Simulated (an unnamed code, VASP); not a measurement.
# AlP: VASP beside the unnamed code, part 3 of 3

Aim: how closely do two programs agree when they are given the same cell, functional and k mesh? The cell is taken from a series of runs on this material, whose earlier steps may have relaxed, scaled, displaced or heated it; both programs get it as it stands.

VASP 6.6.1 and the unnamed code.

So far: The structure; the unnamed code: zone-centre phonons, PBE, pair 1; VASP: zone-centre phonons, PBE, pair 1; Comparison.

### 5. VASP: zone-centre phonons, PBE, pair 2

Level of this step: PBE; plane waves and PAW (Al, P) (VASP).

Second derivatives magnify differences that forces hide, and they need a tight electronic threshold. The cell compared in this pair holds 40.41 Å³, against 39.93 Å³ for the pair before.

INCAR

```
SYSTEM = AlP
PREC = Accurate
ENCUT = 500
EDIFF = 1E-08
NELM = 120
ISMEAR = 0
SIGMA = 0.01
LREAL = .FALSE.
ALGO = Normal
GGA = PE
NBANDS = 10
LORBIT = 11
LWAVE = .FALSE.
LCHARG = .FALSE.
ISIF = 2
IBRION = 8
LEPSILON = .TRUE.
LASPH = .TRUE.
GGA_COMPAT = .FALSE.
EFERMI = MIDGAP
KPAR = 2
```

POSCAR

```
AlP
1.0
    0.0000000000      2.6709711812      2.8318322834
    2.6709711812      0.0000000000      2.8318322834
    2.6709711812      2.6709711812      0.0000000000
Al P
1 1
Direct
    0.0000000000      0.0000000000      0.0000000000
    0.7500000000      0.7500000000      0.7500000000
```

KPOINTS

```
Automatic mesh
0
Gamma
12 12 12
0 0 0
```

Potentials, in the order of the species: Al and P (PBE family, release 64).

Command:

```console
mpirun -np 2 vasp_std
```

Numbers of over 12 decimals in the logs are rounded to 6 here.

What it wrote:

```text
[... set-up lines as in an earlier step ...]
 entering main loop
       N       E                     dE             d eps       ncg     rms          rms(c)
DAV:   1     0.119684953685E+02    0.11968E+02   -0.30913E+03  3276   0.593E+02
DAV:   2    -0.984770317563E+01   -0.21816E+02   -0.20911E+02  4354   0.917E+01
DAV:   3    -0.106935254806E+02   -0.84582E+00   -0.84434E+00  4096   0.182E+01
DAV:   4    -0.107003894947E+02   -0.68640E-02   -0.68634E-02  3996   0.195E+00
[...]
DAV:  14    -0.103464963927E+02    0.53507E-07   -0.21259E-08  3716   0.800E-04    0.112E-03
DAV:  15    -0.103464963721E+02    0.20520E-07   -0.40368E-09  1884   0.334E-04    0.250E-04
DAV:  16    -0.103464963691E+02    0.30021E-08   -0.50278E-10  1722   0.141E-04
   1 F= -.10346496E+02 E0= -.10346496E+02  d E =0.000000E+00
 Linear response reoptimize wavefunctions to high precision
DAV:   1    -0.103464963692E+02   -0.66507E-10   -0.82559E-11  2162   0.578E-05
 Linear response G [H, r] |phi>, progress :
  Direction:   1
       N       E                     dE             d eps       ncg     rms
[...]
RMM:  12    -0.494673298215E-01   -0.23426E-09    0.14464E-08 16224   0.469E-06    0.976E-07
 first order change of Fermi-energy   0.54510E-04
 force on displaced ion       2 direction 1 : -10.156   0.000   0.000
 Born effective charge ion    2 direction 1 :  -2.164   0.000   0.000
 Linear response progress:
  Degree of freedom:   4/  4
       N       E                     dE             d eps       ncg     rms          rms(c)
RMM:   1    -0.502596191296E-01   -0.50260E-01    0.46704E-02 12932   0.147E+00
RMM:   2    -0.492028185813E-01    0.10568E-02   -0.11190E-03  8699   0.223E-01    0.120E-01
RMM:   3    -0.495472107451E-01   -0.34439E-03   -0.17000E-04  8904   0.640E-02    0.637E-02
RMM:   4    -0.501153197391E-01   -0.56811E-03   -0.11553E-04  8936   0.497E-02    0.157E-02
[...]
RMM:  10    -0.501415179959E-01   -0.15418E-06   -0.15913E-10  9968   0.217E-05    0.119E-05
RMM:  11    -0.501415380184E-01   -0.20022E-07    0.12127E-09  9577   0.126E-05    0.223E-06
RMM:  12    -0.501415370956E-01    0.92274E-09   -0.48265E-09  9639   0.460E-06    0.237E-06
 first order change of Fermi-energy  -0.11022E+01
 force on displaced ion       2 direction 3 :   0.000   0.000 -10.608
 Born effective charge ion    2 direction 3 :   0.000   0.000  -2.383
 Born effective charges drift removed
 Linear response finished
```

OUTCAR, selected parts (step 5):

```text
  Total        1.0338809      1.0338809     -0.0215561      0.0000000      0.0000000     -0.0000000
  in kB       40.9963469     40.9963469     -0.8547630      0.0000000      0.0000000     -0.0000000
  external PRESSURE =      27.0459769 kB  Pullay stress =       0.0000000 kB

 POSITION                                       TOTAL-FORCE (eV/Angst)
 -----------------------------------------------------------------------------------
      0.00000      0.00000      0.00000         0.000000      0.000000     -0.000000
      4.00646      4.00646      4.24775        -0.000000     -0.000000      0.000000
 -----------------------------------------------------------------------------------
    total drift:                                0.000000      0.000000     -0.000000

 MACROSCOPIC STATIC DIELECTRIC TENSOR (including local field effects in DFT)
 ------------------------------------------------------
           8.060235     0.000000     0.000000
          -0.000000     8.060235     0.000000
           0.000000     0.000000     8.380875
 ------------------------------------------------------

 MACROSCOPIC STATIC DIELECTRIC TENSOR IONIC CONTRIBUTION
 ------------------------------------------------------
           2.063580    -0.000000    -0.000000
          -0.000000     2.063580     0.000000
          -0.000000     0.000000     2.396209
 ------------------------------------------------------

[... 1 part as in an earlier step ...]

[... 1 further part left out ...]
```

### 6. The unnamed code: zone-centre phonons, PBE, pair 2

The same cell, functional and mesh now go to the unnamed code, which takes its cutoff from its data sets.

The cell is taken from a series of runs on this material, whose earlier steps may have relaxed, scaled, displaced or heated it; both programs get it as it stands.

input.yaml

```yaml
crystal:
  lattice:
    - [0.0, 2.6709711812, 2.8318322834]
    - [2.6709711812, 0.0, 2.8318322834]
    - [2.6709711812, 2.6709711812, 0.0]
  atoms:
    - { symbol: Al, position: [0.0, 0.0, 0.0] }
    - { symbol: P, position: [0.75, 0.75, 0.75] }
kpoints:
  mp_grid: { grid: [12, 12, 12] }
hamiltonian:
  xc: pbe
  pseudopotentials: { kind: paw, paw: { folder: soft_1 } }
scf:
  occupations: { method: fixed }
output:
  eigenvalues: true
phonons:
  method: dfpt
  dielectric: true
  rigid_motions: translations
```

Command:

```console
dft run input.yaml --threads 4 --pin off --max-ram 10240MiB --backend cpu --events-out ev --progress --plain --runs-dir out
```

What it wrote:

```text
[...]
Crystal: 2 atoms, lattice volume = 40.405 Å³
Basis set: ecut = 420 eV, 781 PW (Γ), exchange–correlation on 54×54×54 points (8 copies of the dense FFT grid, shifted against one another)
Bands: 8, of which v1, the nominal top of the filled ones, is band 4 counted from 1 (3 counted from 0)
Symmetry: 8 space group operations
k-points: 868 of 1728 (irreducible under 1 space group operation, time reversal used)
[...]
optical modes at Γ + LO–TO along q̂ = [1.0000, 0.0000, 0.0000]:
      ω (cm⁻¹)  modes    IR ((D/Å)²/amu)
[...]
optical modes at Γ + LO–TO along q̂ = [0.0000, 1.0000, 0.0000]:
      ω (cm⁻¹)  modes    IR ((D/Å)²/amu)
[...]
447.88      1             9.0857
        491.20      1             7.4843
  optical modes at Γ + LO–TO along q̂ = [0.0000, 0.0000, 1.0000]:
      ω (cm⁻¹)  modes    IR ((D/Å)²/amu)
        438.23      2            14.9685
        507.98      1             9.0857
[key lines of the parts left out:]
SCF converged after 8 iterations
Free energy (F): -1294.414202 eV
Fermi energy:    5.211138 eV
```

It took 59 s on 4 threads of Arm Neoverse V1, shared host; peak memory 1.1 GiB.

### 7. Side by side

Compared:

| quantity | unnamed code | VASP | difference |
| --- | --- | --- | --- |
| ε∞ xx | 8.02 | 8.06 | -0.46 % |
| ε∞ yy | 8.02 | 8.06 | -0.46 % |
| ε∞ zz | 8.35 | 8.38 | -0.39 % |
| Born charge of Al1 (mean of the diagonal) (e) | 2.24 | 2.24 | 0.00 |
| Born charge of P2 (mean of the diagonal) (e) | -2.24 | -2.24 | 0.00 |
| optical mode 1 to 2 (cm⁻¹) | 438.2 | 437.7 | +0.12 % |
| optical mode 3 (cm⁻¹) | 447.9 | 447.3 | +0.14 % |

Modes are paired by rising frequency, not by their patterns, so a pair may set unlike modes beside each other; they are those without the splitting of longitudinal modes.

### 8. Results

| Property | Result |
| --- | --- |
| r.m.s. difference of the optical zone-centre modes, each program's sorted by frequency (zone-centre phonons, PBE, pair 1) | 0.56 cm⁻¹ |
| r.m.s. difference of the optical zone-centre modes, each program's sorted by frequency (zone-centre phonons, PBE, pair 2) | 0.57 cm⁻¹ |

What this shows: The r.m.s. difference of the optical zone-centre modes, each program's sorted by frequency is 0.56 cm⁻¹ (zone-centre phonons, PBE, pair 1). Such differences can come from data sets, numerical settings and the points named under the comparisons, not from the functional's error against experiment.

[Lines on the potential files, build, host, timing and source positions are cut from VASP's logs without a mark.]

[Logs are printed without paths, hosts, clocks, repeated set-up lines and the standing remarks that a program may print on its own settings, such as how far it seeks lower states.]

[Hosts, paths, dates, database ids (printed as entryN), source tags and the programs' standing remarks are cut or masked in the printed files.]

[VASP runs that did not converge can be left out without a line of their own.]
